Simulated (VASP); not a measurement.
# Si: deformation potentials, by functional

Si, Fd-3m (no. 227), 2 atoms in the cell.

| Functional | Valence deformation potential b (eV) | Valence deformation potential d (eV) | Optical deformation potential d0 (eV) | Time (s) |
|---|---|---|---|---|
| PBE | -2.33 | -5.06 | 30.2 | 152 |
| LDA | -2.35 | -5.49 | 30.2 | 153 |
| PBEsol | -2.34 | -5.44 | 30.1 | 155 |

Limits: Edges are followed at points of the search mesh, which may miss the true minimum.

## Input of the first row

INCAR.step1:
```
PREC = Accurate
ENCUT = 320
EDIFF = 1E-8
LREAL = False
LASPH = True
LWAVE = False
LCHARG = False
ALGO = Normal
NELM = 100
ISMEAR = 0
SIGMA = 0.01
EFERMI = MIDGAP
GGA = PE
IBRION = 2
ISIF = 3
NSW = 60
EDIFFG = -0.001
```

INCAR.step2, as INCAR.step1 but for:
```
- IBRION = 2
- ISIF = 3
- NSW = 60
- EDIFFG = -0.001
+ ISYM = 0
+ NBANDS = 12
```

INCAR.step3, as INCAR.step2 but for:
```
- ISYM = 0
+ ICORELEVEL = 1
```

INCAR.step5, as INCAR.step3 but for:
```
- ICORELEVEL = 1
- NBANDS = 12
+ IBRION = 2
+ ISIF = 2
+ NSW = 40
+ EDIFFG = -0.001
```

KPOINTS.step1:
```
k-points
0
Gamma
  10 10 10
```

KPOINTS.step3:
```
k-points
0
Gamma
  7 7 7
```

KPOINTS_OPT:
```
Gamma, valence top, conduction bottom
5
Reciprocal
 0.0000000000  0.0000000000  0.0000000000 1
 0.0000000000  0.0000000000  0.0000000000 1
 0.4000000000  0.4000000000  0.0000000000 1
 0.0000000000  0.4000000000  0.4000000000 1
 0.4000000000  0.0000000000  0.4000000000 1
```

POSCAR.step1:
```
Si
1.0
    0.0000000000      2.7218511865      2.7218511865
    2.7218511865      0.0000000000      2.7218511865
    2.7218511865      2.7218511865      0.0000000000
Si
2
Direct
    0.5000000000      0.5000000000      0.5000000000
    0.7500000000      0.7500000000      0.7500000000
```

POSCAR.step2:
```
Si
 1.0000000000000000
     0.0000000000000000    2.7333846027076958    2.7333846027076958
     2.7333846027076958    0.0000000000000000    2.7333846027076958
     2.7333846027076958    2.7333846027076958   -0.0000000000000000
 Si
   2
Direct
  0.5000000000000000  0.5000000000000000  0.5000000000000000
  0.7500000000000000  0.7500000000000000  0.7500000000000000
```

POSCAR.step3:
```
Si
 1.0000000000000000
     0.0000000000000000    2.7424958847167216    2.7151620386896442
     2.7424958847167216    0.0000000000000000    2.7151620386896442
     2.7424958847167216    2.7424958847167216    0.0000000000000000
 Si
   2
Direct
  0.5000000000000000  0.5000000000000000  0.5000000000000000
  0.7499999999999998  0.7499999999999998  0.7500000000000003
```

POSCAR.step4:
```
Si
 1.0000000000000000
     0.0000000000000000    2.7242733206986700    2.7516071667257469
     2.7242733206986700    0.0000000000000000    2.7516071667257469
     2.7242733206986700    2.7242733206986700    0.0000000000000000
 Si
   2
Direct
  0.5000000000000000  0.4999999999999999  0.5000000000000000
  0.7499999999999999  0.7499999999999999  0.7500000000000002
```

POSCAR.step5:
```
Si
 1.0000000000000000
    -0.0546676920541539    2.7060507566806189    2.7060507566806189
     2.7060507566806189   -0.0546676920541539    2.7060507566806189
     2.7060507566806189    2.7060507566806189   -0.0546676920541539
 Si
   2
Direct
  0.5000000000000000  0.5000000000000000  0.5000000000000000
  0.7499999999999998  0.7500000000000000  0.7500000000000000
```

POSCAR.step6:
```
Si
   1.00000000000000
    -0.0546676920541539    2.7060507566806189    2.7060507566806189
     2.7060507566806189   -0.0546676920541539    2.7060507566806189
     2.7060507566806189    2.7060507566806189   -0.0546676920541539
  Si
     2
Direct
     0.4986629505390263    0.4986629505390263    0.4986629505390263
     0.7513370494609738    0.7513370494609738    0.7513370494609738
```

POSCAR.step7:
```
Si
 1.0000000000000000
     0.0546676920541539    2.7607184487347727    2.7607184487347727
     2.7607184487347727    0.0546676920541539    2.7607184487347727
     2.7607184487347727    2.7607184487347727    0.0546676920541539
 Si
   2
Direct
  0.5000000000000001  0.4999999999999999  0.4999999999999999
  0.7499999999999998  0.7499999999999999  0.7500000000000001
```

POSCAR.step8:
```
Si
   1.00000000000000
     0.0546676920541539    2.7607184487347727    2.7607184487347727
     2.7607184487347727    0.0546676920541539    2.7607184487347727
     2.7607184487347727    2.7607184487347727    0.0546676920541539
  Si
     2
Direct
     0.5011837971564465    0.5011837971564465    0.5011837971564465
     0.7488162028435535    0.7488162028435535    0.7488162028435535
```

POSCAR.step9:
```
Si
 1.0000000000000000
     0.0000000000000000    2.7333846027076958    2.7333846027076958
     2.7333846027076958    0.0000000000000000    2.7333846027076958
     2.7333846027076958    2.7333846027076958   -0.0000000000000000
 Si
   2
Direct
  0.5010561087316759  0.5010561087316759  0.5010561087316759
  0.7489438912683238  0.7489438912683238  0.7489438912683241
```

POSCAR.step10:
```
Si
 1.0000000000000000
     0.0000000000000000    2.7333846027076958    2.7333846027076958
     2.7333846027076958    0.0000000000000000    2.7333846027076958
     2.7333846027076958    2.7333846027076958   -0.0000000000000000
 Si
   2
Direct
  0.4989438912683241  0.4989438912683241  0.4989438912683241
  0.7510561087316759  0.7510561087316759  0.7510561087316759
```

Commands (each step's output is kept before the next begins):
```
cat potpaw_PBE.64/Si/POTCAR > POTCAR
cp INCAR.step1 INCAR
cp KPOINTS.step1 KPOINTS
cp POSCAR.step1 POSCAR
mpirun -np 2 vasp_std > vasp.out
cp CONTCAR POSCAR
cp INCAR.step2 INCAR
cp POSCAR.step2 POSCAR
mpirun -np 2 vasp_std > vasp.out
cp INCAR.step3 INCAR
cp KPOINTS.step3 KPOINTS
cp POSCAR.step3 POSCAR
mpirun -np 2 vasp_std > vasp.out
cp POSCAR.step4 POSCAR
mpirun -np 2 vasp_std > vasp.out
cp INCAR.step5 INCAR
cp POSCAR.step5 POSCAR
mpirun -np 2 vasp_std > vasp.out
cp INCAR.step3 INCAR
cp POSCAR.step6 POSCAR
mpirun -np 2 vasp_std > vasp.out
cp INCAR.step5 INCAR
cp POSCAR.step7 POSCAR
mpirun -np 2 vasp_std > vasp.out
cp INCAR.step3 INCAR
cp POSCAR.step8 POSCAR
mpirun -np 2 vasp_std > vasp.out
cp POSCAR.step9 POSCAR
mpirun -np 2 vasp_std > vasp.out
cp POSCAR.step10 POSCAR
mpirun -np 2 vasp_std > vasp.out
```

Changes of the last row against the first:
```
(all steps)
- GGA = PE
+ GGA = PS
```

VASP 6.6.1 took 152 s on 2 cores (Intel Xeon Platinum 8259CL @ 2.50GHz (Skylake/Cascade Lake)), a shared host.
